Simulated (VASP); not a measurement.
# GeSb2Te4 (R3m) in VASP: notebook

Runs on GeSb2Te4. Level: PBE. Tasks: single point.

All numbers are computed with VASP 6.6.1; they aren't measurements. Logs are shortened: lines on timing, memory, paths and dates and some standing lists are left out, and cuts for length are marked.

### Step 1. The cell of the first run

Symmetry: R3m, No. 160, trigonal system. Conventional cell: a = 4.245 Å, b = 4.245 Å, c = 41.066 Å, α = 90.00°, β = 90.00°, γ = 120.00°. Ge (site symmetry 3m) has 6 Te at 2.83 to 3.21 Å within 3.7 Å. Sb (site symmetry 3m) has 6 Te at 2.99 to 3.19 Å within 3.9 Å. Within 4.0 Å of Sb (site symmetry 3m) lie 6 Te at 3.01 to 3.14 Å. Te (site symmetry 3m) has 3 Ge at 2.83 Å and 3 Te at 3.66 Å within 3.7 Å. Te (site symmetry 3m) has 3 Sb at 2.99 Å and 3 Te at 3.66 Å within 3.9 Å. Within 4.5 Å of Te (site symmetry 3m) lie 6 Sb at 3.14 to 3.19 Å and 12 Te at 4.24 to 4.49 Å. Te (site symmetry 3m) has 3 Sb at 3.01 Å and 3 Ge at 3.21 Å within 4.0 Å.

### Step 2. Single point, PBE (strain -1.5%)

Input file INCAR:

```
PREC = Accurate
ENCUT = 520
EDIFF = 1E-6
ISMEAR = 0
SIGMA = 0.01
LREAL = F
LASPH = T
NELM = 60
ALGO = Normal
ISIF = 2
LWAVE = F
LCHARG = T
GGA = PE
LELF = T
LVHAR = T
NBANDS = 33
LUSENCCL = F
```

Input file KPOINTS:

```
regular mesh
0
Gamma
  4 4 4
```

Input file POSCAR:

```
GeSb2Te4
1.0
    2.1224091295      1.2253734822     13.6886251841
   -2.1224091295      1.2253734822     13.6886251841
    0.0000000000     -2.4507469645     13.6886251841
Ge Sb Te
1 2 4
Direct
    0.5704235734      0.5704235734      0.5704235734
    0.4278504304      0.4278504304      0.4278504304
    0.9970228088      0.9970228088      0.9970228088
    0.8692137876      0.8692137876      0.8692137876
    0.1363573469      0.1363573469      0.1363573469
    0.7114781390      0.7114781390      0.7114781390
    0.2876529140      0.2876529140      0.2876529140
```

Potentials or basis: VASP PAW PBE potentials, release 64 (Ge_d, Sb, Te).

Command:

```
$ cat potpaw_PBE.64/Ge_d/POTCAR potpaw_PBE.64/Sb/POTCAR potpaw_PBE.64/Te/POTCAR > POTCAR
$ mpirun -np 1 vasp_std > vasp.out
```

OUTCAR:

```text
PREC = Accurate
   ENCUT = 520
   EDIFF = 1E-6
   ISMEAR = 0
   LREAL = F
   LASPH = T
   NELM = 60
   ISIF = 2
   GGA = PE

 ion  position               nearest neighbor table
   1  0.570  0.570  0.570-   4 2.83   4 2.83   4 2.83   7 3.21   7 3.21   7 3.21
   2  0.428  0.428  0.428-   5 2.99   5 2.99   5 2.99   6 3.19   6 3.19   6 3.19
   3  0.997  0.997  0.997-   7 3.01   7 3.01   7 3.01   6 3.14   6 3.14   6 3.14
   4  0.869  0.869  0.869-   1 2.83   1 2.83   1 2.83   5 3.66   5 3.66   5 3.66
   5  0.136  0.136  0.136-   2 2.99   2 2.99   2 2.99   4 3.66   4 3.66   4 3.66
   6  0.711  0.711  0.711-   3 3.14   3 3.14   3 3.14   2 3.19   2 3.19   2 3.19
   7  0.288  0.288  0.288-   3 3.01   3 3.01   3 3.01   1 3.21   1 3.21   1 3.21

  LATTYP: Found a trigonal (rhomboedric) cell.
 ALAT       =    13.9062798805
 COS(alpha) =     0.9534128359

  Lattice vectors:

 A1 = (   2.1224091295,   1.2253734822,  13.6886251841)
 A2 = (  -2.1224091295,   1.2253734822,  13.6886251841)
 A3 = (   0.0000000000,  -2.4507469645,  13.6886251841)

Analysis of symmetry for initial positions (statically):
=====================================================================
 Subroutine PRICEL returns:
 Original cell was already a primitive cell.

 Routine SETGRP: Setting up the symmetry group for a
 trigonal (rhombohedral) supercell.

 Subroutine GETGRP returns: Found  6 space group operations
 (whereof  6 operations were pure point group operations)
 out of a pool of 12 trial point group operations.

The static configuration has the point symmetry C_3v.

Analysis of symmetry for dynamics (positions and initial velocities):
=====================================================================
 Subroutine PRICEL returns:
 Original cell was already a primitive cell.

 Routine SETGRP: Setting up the symmetry group for a
 trigonal (rhombohedral) supercell.

 Subroutine GETGRP returns: Found  6 space group operations
 (whereof  6 operations were pure point group operations)
 out of a pool of 12 trial point group operations.

The dynamic configuration has the point symmetry C_3v.

 Subroutine INISYM returns: Found  6 space group operations
 (whereof  6 operations are pure point group operations),
 and found     1 'primitive' translations

----------------------------------------------------------------------------------------

                                     Primitive cell

  volume of cell :     213.6036

  direct lattice vectors                    reciprocal lattice vectors
     2.122409129  1.225373482 13.688625184     0.235581346  0.136012954  0.024351118
    -2.122409129  1.225373482 13.688625184    -0.235581346  0.136012954  0.024351118
     0.000000000 -2.450746964 13.688625184     0.000000000 -0.272025907  0.024351118

  length of vectors
    13.906279880 13.906279880 13.906279880     0.273113660  0.273113660  0.273113660

  position of ions in fractional coordinates (direct lattice)
     0.570423573  0.570423573  0.570423573
     0.427850430  0.427850430  0.427850430
     0.997022809  0.997022809  0.997022809
     0.869213788  0.869213788  0.869213788
     0.136357347  0.136357347  0.136357347
     0.711478139  0.711478139  0.711478139
     0.287652914  0.287652914  0.287652914

  ion indices of the primitive-cell ions
   primitive index   ion index
                 1           1
                 2           2
                 3           3
                 4           4
                 5           5
                 6           6
                 7           7

----------------------------------------------------------------------------------------

 KPOINTS: regular mesh

Automatic generation of k-mesh.
 Grid dimensions read from file:
 generate k-points for:    4    4    4

 Generating k-lattice:

  Cartesian coordinates                     Fractional coordinates (reciprocal lattice)
     0.058895337  0.034003238  0.006087780     0.250000000  0.000000000 -0.000000000
    -0.058895337  0.034003238  0.006087780     0.000000000  0.250000000 -0.000000000
     0.000000000 -0.068006477  0.006087780     0.000000000  0.000000000  0.250000000

  Length of vectors
     0.068278415  0.068278415  0.068278415

  Shift w.r.t. Gamma in fractional coordinates (k-lattice)
     0.000000000  0.000000000  0.000000000

 Subroutine IBZKPT returns following result:
 ===========================================

 Found     13 irreducible k-points:

 Following reciprocal coordinates:
            Coordinates               Weight
  0.000000  0.000000  0.000000      1.000000
  0.250000  0.000000  0.000000      6.000000
  0.500000  0.000000  0.000000      3.000000
  0.250000  0.250000  0.000000      6.000000
  0.500000  0.250000  0.000000     12.000000
 -0.250000  0.250000  0.000000      6.000000
  0.500000  0.500000  0.000000      3.000000
  0.250000  0.250000  0.250000      2.000000
  0.500000  0.250000  0.250000      6.000000
 -0.250000  0.250000  0.250000      6.000000
[... 61 lines left out ...]

 Free energy of the ion-electron system (eV)
  ---------------------------------------------------
  ext. energy  EPLUGINS =         0.00000000
  ---------------------------------------------------
  free energy    TOTEN  =       -26.11816153 eV

  energy without entropy =      -26.11816153  energy(sigma->0) =      -26.11816153

 E-fermi :   6.6028     XC(G=0):  -9.4432

 val. band max:        6.5576969049   @ k =   0.5000   0.5000   0.5000
 cond. band min:       6.8052322020   @ k =   0.5000   0.5000   0.0000
 fundamental gap:      0.2475352971
 Fermi energy:         6.6027589012

 k-point     1 :       0.0000    0.0000    0.0000
  band No.  band energies     occupation
      1     -18.1999      2.00000
      2     -18.1999      2.00000
      3     -18.1890      2.00000
      4     -18.1890      2.00000
      5     -18.1858      2.00000
      6      -6.8224      2.00000
[... 25 lines left out ...]
     32       8.9232      0.00000
     33       8.9232      0.00000

 k-point     2 :       0.2500    0.0000    0.0000
  band No.  band energies     occupation
      1     -18.2010      2.00000
      2     -18.1987      2.00000
      3     -18.1896      2.00000
      4     -18.1889      2.00000
      5     -18.1850      2.00000
      6      -6.2589      2.00000
[... 25 lines left out ...]
     32       9.6579      0.00000
     33       9.9357      0.00000

 k-point     3 :       0.5000    0.0000    0.0000
  band No.  band energies     occupation
      1     -18.2022      2.00000
      2     -18.1977      2.00000
      3     -18.1902      2.00000
      4     -18.1887      2.00000
      5     -18.1840      2.00000
      6      -5.0433      2.00000
[... 25 lines left out ...]
     32      10.4912      0.00000
     33      10.6141      0.00000

 k-point     4 :       0.2500    0.2500    0.0000
  band No.  band energies     occupation
      1     -18.2010      2.00000
      2     -18.1987      2.00000
      3     -18.1896      2.00000
      4     -18.1889      2.00000
      5     -18.1850      2.00000
      6      -6.2496      2.00000
[... 25 lines left out ...]
     32       9.8031      0.00000
     33       9.8685      0.00000

 k-point     5 :       0.5000    0.2500    0.0000
  band No.  band energies     occupation
      1     -18.2013      2.00000
      2     -18.1985      2.00000
      3     -18.1898      2.00000
      4     -18.1891      2.00000
      5     -18.1841      2.00000
      6      -5.2647      2.00000
[... 208 lines left out ...]
 k-point    11 :       0.5000    0.5000    0.2500
  band No.  band energies     occupation
      1     -18.2010      2.00000
      2     -18.1987      2.00000
      3     -18.1896      2.00000
      4     -18.1889      2.00000
      5     -18.1850      2.00000
      6      -6.2150      2.00000
[... 25 lines left out ...]
     32       9.7515      0.00000
     33       9.9329      0.00000

 k-point    12 :      -0.2500    0.5000    0.2500
  band No.  band energies     occupation
      1     -18.2013      2.00000
      2     -18.1985      2.00000
      3     -18.1898      2.00000
      4     -18.1891      2.00000
      5     -18.1841      2.00000
      6      -5.2437      2.00000
[... 25 lines left out ...]
     32      10.7233      0.00000
     33      10.8168      0.00000

 k-point    13 :       0.5000    0.5000    0.5000
  band No.  band energies     occupation
      1     -18.1999      2.00000
      2     -18.1999      2.00000
      3     -18.1890      2.00000
      4     -18.1890      2.00000
      5     -18.1858      2.00000
      6      -6.7707      2.00000
[... 25 lines left out ...]
     32       8.7291      0.00000
     33       8.7902      0.00000

------------------------ aborting loop because EDIFF is reached ----------------------------------------

  FORCE on cell =-STRESS in cart. coord.  units (eV):
  Direction    XX          YY          ZZ          XY          YZ          ZX
  --------------------------------------------------------------------------------------
  -------------------------------------------------------------------------------------
  Total        2.6074104      2.6074104      1.6941722      0.0000000     -0.0000000     -0.0000000
  in kB       19.5574084     19.5574084     12.7074806      0.0000000     -0.0000000     -0.0000000
  external PRESSURE =      17.2740991 kB  Pullay stress =       0.0000000 kB

 VOLUME and BASIS-vectors are now :
 -----------------------------------------------------------------------------
  energy-cutoff  :      520.00
  volume of cell :      213.60
      direct lattice vectors                 reciprocal lattice vectors
     2.122409129  1.225373482 13.688625184     0.235581346  0.136012954  0.024351118
    -2.122409129  1.225373482 13.688625184    -0.235581346  0.136012954  0.024351118
     0.000000000 -2.450746964 13.688625184     0.000000000 -0.272025907  0.024351118

 POSITION                                       TOTAL-FORCE (eV/Angst)
 -----------------------------------------------------------------------------------
      0.00000     -0.00000     23.42494         0.000000      0.000000     -0.118495
      0.00000     -0.00000     17.57005         0.000000     -0.000000      0.040707
      0.00000     -0.00000     40.94361         0.000000      0.000000     -0.087056
      0.00000     -0.00000     35.69503         0.000000     -0.000000      0.096910
      0.00000     -0.00000      5.59963         0.000000      0.000000     -0.038654
      0.00000     -0.00000     29.21747         0.000000      0.000000     -0.006702
      0.00000     -0.00000     11.81272         0.000000     -0.000000      0.113290
 -----------------------------------------------------------------------------------
    total drift:                               -0.000000     -0.000000     -0.000721

  FREE ENERGIE OF THE ION-ELECTRON SYSTEM (eV)
  ---------------------------------------------------
  free  energy   TOTEN  =       -26.1181615330 eV

  energy  without entropy=      -26.1181615330  energy(sigma->0) =      -26.11816153
```

Run time: 2.6 min. Hardware: 1 × NVIDIA H100 80GB with 1 thread of AMD EPYC 7R13 (Zen 3), shared host; peak memory 2.4 GiB.

What came out:

```
Free energy            : -26.1182 eV
Pressure               : 1.7 GPa
Largest force          : 0.118 eV/Å
Band gap on the k mesh : 0.25 eV (least direct gap 0.27 eV)
```

Forces in eV/Å, atoms in the order of the input:
```
Ge   0.000  0.000 -0.118
Sb   0.000  0.000  0.041
Sb   0.000  0.000 -0.087
Te   0.000  0.000  0.097
Te   0.000  0.000 -0.039
Te   0.000  0.000 -0.007
Te   0.000  0.000  0.113
```

Levels at points of the mesh, in eV from the valence-band top:
```
           k point  band 20  band 21  band 22  band 23  band 24  band 25  band 26  band 27  band 28  band 29
(0.00, 0.00, 0.00)    -1.49    -1.39    -1.39    -0.93    -0.10     0.42     0.42     0.58     1.16     1.16
(0.50, 0.00, 0.00)    -2.41    -1.91    -1.74    -1.45    -1.11     0.45     0.94     1.09     1.83     2.06
(0.50, 0.50, 0.00)    -2.76    -2.61    -2.24    -1.44    -0.48     0.25     0.67     1.60     1.80     2.50
(0.50, 0.50, 0.50)    -1.59    -1.27    -1.27    -1.19     0.00     0.27     0.27     0.49     1.44     1.44
```

Caveat: the k points lie up to 0.43 Å⁻¹ apart; the cell differs from its parent crystal (strain -1.5%); spin-orbit coupling is left out, which moves the levels of the heavy elements.

### Step 3. Single point, PBE (uniaxial z strain +4.0%)

Input file INCAR:

```
PREC     = Accurate       # precision mode
ENCUT    = 520            # plane-wave cutoff, eV
EDIFF    = 1E-6           # SCF threshold, eV
ISMEAR   = 0              # smearing method
SIGMA    = 0.01           # smearing width, eV
LREAL    = F              # projectors in reciprocal space
LASPH    = T              # aspherical terms in the spheres
NELM     = 60             # most SCF steps
ALGO     = Normal         # electronic algorithm
ISIF     = 2              # what is computed and relaxed
LWAVE    = F              # write WAVECAR
LCHARG   = T              # write CHGCAR
GGA      = PE             # functional
LELF     = T              # ELF
LVHAR    = T            
NBANDS   = 33             # bands
LUSENCCL = F
```

KPOINTS is that of step 2.

Input file POSCAR:

```
GeSb2Te4
1.0
    2.1547300807      1.2440339921     14.4529646614
   -2.1547300807      1.2440339921     14.4529646614
    0.0000000000     -2.4880679842     14.4529646614
Ge Sb Te
1 2 4
Direct
    0.5728522111      0.5728522111      0.5728522111
    0.4239922552      0.4239922552      0.4239922552
    0.9977630096      0.9977630096      0.9977630096
    0.8739014353      0.8739014353      0.8739014353
    0.1300712016      0.1300712016      0.1300712016
    0.7103508074      0.7103508074      0.7103508074
    0.2910680799      0.2910680799      0.2910680799
```

Potentials or basis: VASP PAW PBE potentials, release 64 (Ge_d, Sb, Te).

Command:

```
$ cat potpaw_PBE.64/Ge_d/POTCAR potpaw_PBE.64/Sb/POTCAR potpaw_PBE.64/Te/POTCAR > POTCAR
$ mpirun -np 1 vasp_std > vasp.out
```

It took 3.3 min on 1 × NVIDIA H100 80GB with 1 thread of AMD EPYC 7R13 (Zen 3), shared host; peak memory 2.5 GiB.

It converged, with:

- Free energy: -26.1711 eV
- Pressure: -0.5 GPa
- Largest force: 0.119 eV/Å
- Band gap on the k mesh: 0.36 eV

Forces on the atoms (eV/Å):
```
Ge   0.000  0.000 -0.119
Sb   0.000  0.000  0.040
Sb   0.000  0.000 -0.066
Te   0.000  0.000  0.115
Te   0.000  0.000 -0.032
Te   0.000  0.000 -0.026
Te   0.000  0.000  0.087
```

Stress tensor (GPa, compression positive):
```
-0.46  0.00  0.00
 0.00 -0.46  0.00
 0.00  0.00 -0.64
```

Levels at points of the mesh, in eV from the valence-band top:
```
           k point  band 21  band 22  band 23  band 24  band 25  band 26  band 27  band 28
(0.00, 0.00, 0.00)    -1.12    -1.12    -0.85    -0.07     0.38     0.60     0.60     1.49
(0.50, 0.00, 0.00)    -1.59    -1.38    -1.31    -1.01     0.85     0.94     1.25     1.94
(0.50, 0.50, 0.00)    -2.06    -1.73    -1.28    -0.53     0.48     1.09     1.58     2.00
(0.50, 0.50, 0.50)    -1.09    -1.06    -1.06     0.00     0.36     0.55     0.55     1.53
```

Caveat: the k points lie up to 0.42 Å⁻¹ apart; the cell differs from its parent crystal (uniaxial z strain +4.0%); spin-orbit coupling is left out, which moves the levels of the heavy elements.

### Step 4. Single point, PBE (biaxial xy strain +2.0%)

Input file INCAR:

```
SYSTEM = GeSb2Te4
PREC     = Accurate       ! precision mode
ENCUT    = 520            ! plane-wave cutoff, eV
EDIFF    = 1E-6           ! SCF threshold, eV
ISMEAR   = 0              ! smearing method
SIGMA    = 0.01           ! smearing width, eV
LREAL    = .FALSE.        ! projectors in reciprocal space
LASPH    = .TRUE.         ! aspherical terms in the spheres
NELM     = 100            ! most SCF steps
ALGO     = Normal         ! electronic algorithm
ISIF     = 2              ! what is computed and relaxed
LWAVE    = .FALSE.        ! write WAVECAR
LCHARG   = .TRUE.         ! write CHGCAR
GGA      = PE             ! functional
LELF     = .TRUE.         ! ELF
LVHAR    = .TRUE.       
NBANDS   = 33             ! bands
LUSENCCL = .FALSE.
```

Input file KPOINTS:

```
Automatic mesh
0
G
  4 4 4
  0 0 0
```

Input file POSCAR:

```
GeSb2Te4
1.0
    2.1978246823      1.2689146720     13.8970814052
   -2.1978246823      1.2689146720     13.8970814052
    0.0000000000     -2.5378293439     13.8970814052
Ge Sb Te
1 2 4
Direct
    0.5709107885      0.5709107885      0.5709107885
    0.4260072440      0.4260072440      0.4260072440
    0.9977221974      0.9977221974      0.9977221974
    0.8712839387      0.8712839387      0.8712839387
    0.1328096172      0.1328096172      0.1328096172
    0.7110186463      0.7110186463      0.7110186463
    0.2902465680      0.2902465680      0.2902465680
```

Command:

```
$ cat potpaw_PBE.64/Ge_d/POTCAR potpaw_PBE.64/Sb/POTCAR potpaw_PBE.64/Te/POTCAR > POTCAR
$ mpirun -np 1 vasp_std > vasp.out
```

It took 2.7 min on 1 × NVIDIA H100 80GB with 1 thread of AMD EPYC 7R13 (Zen 3), shared host; peak memory 2.4 GiB.

Results (log left out):

```
Free energy            : -26.1417 eV
Pressure               : -1.3 GPa
Largest force          : 0.102 eV/Å
Band gap on the k mesh : 0.47 eV
```

Forces in eV/Å, atoms in the order of the input:
```
Ge   0.000  0.000 -0.102
Sb   0.000  0.000  0.024
Sb   0.000  0.000 -0.069
Te   0.000  0.000  0.086
Te   0.000  0.000 -0.029
Te   0.000  0.000 -0.008
Te   0.000  0.000  0.099
```

Stress tensor (GPa, compression positive):
```
-1.64  0.00  0.00
 0.00 -1.64  0.00
 0.00  0.00 -0.63
```

Levels at points of the mesh, in eV from the valence-band top:
| k point | band 21 | band 22 | band 23 | band 24 | band 25 | band 26 | band 27 | band 28 |
| --- | --- | --- | --- | --- | --- | --- | --- | --- |
| (0.00, 0.00, 0.00) | -1.14 | -1.14 | -0.94 | 0.00 | 0.47 | 0.63 | 0.63 | 1.47 |
| (0.50, 0.00, 0.00) | -1.43 | -1.31 | -1.07 | -0.75 | 1.05 | 1.16 | 1.41 | 2.01 |
| (0.50, 0.50, 0.00) | -2.01 | -1.54 | -1.13 | -0.30 | 0.53 | 1.14 | 2.00 | 2.09 |
| (0.50, 0.50, 0.50) | -1.05 | -1.05 | -1.03 | 0.00 | 0.49 | 0.54 | 0.54 | 1.46 |

Caveat: the cell differs from its parent crystal (biaxial xy strain +2.0%); spin-orbit coupling is left out, which moves the levels of the heavy elements. A k mesh can miss the band edges.

### Step 5. Overview

| cell | gap on the mesh (eV) | pressure (GPa) | largest force (eV/Å) |
| --- | --- | --- | --- |
| a = 13.906 Å, angles 17.6°, 7 atoms, strain -1.5% | 0.25 | 1.7 | 0.12 |
| a = 14.666 Å, angles 16.9°, 7 atoms, uniaxial z strain +4.0% | 0.36 | -0.5 | 0.12 |
| a = 14.127 Å, angles 17.9°, 7 atoms, biaxial xy strain +2.0% | 0.47 | -1.3 | 0.10 |

Alike in all rows: task single point; level PBE; potentials or basis VASP PAW PBE potentials, release 64 (Ge_d, Sb, Te); no spin polarisation; k mesh 4 × 4 × 4; cutoff (eV) 520; smearing gaussian 0.01 eV.

Caveats: some runs use coarse meshes; spin-orbit coupling is left out, which moves the levels of the heavy elements.

Absolute energies hang on the potentials; compare differences alone.
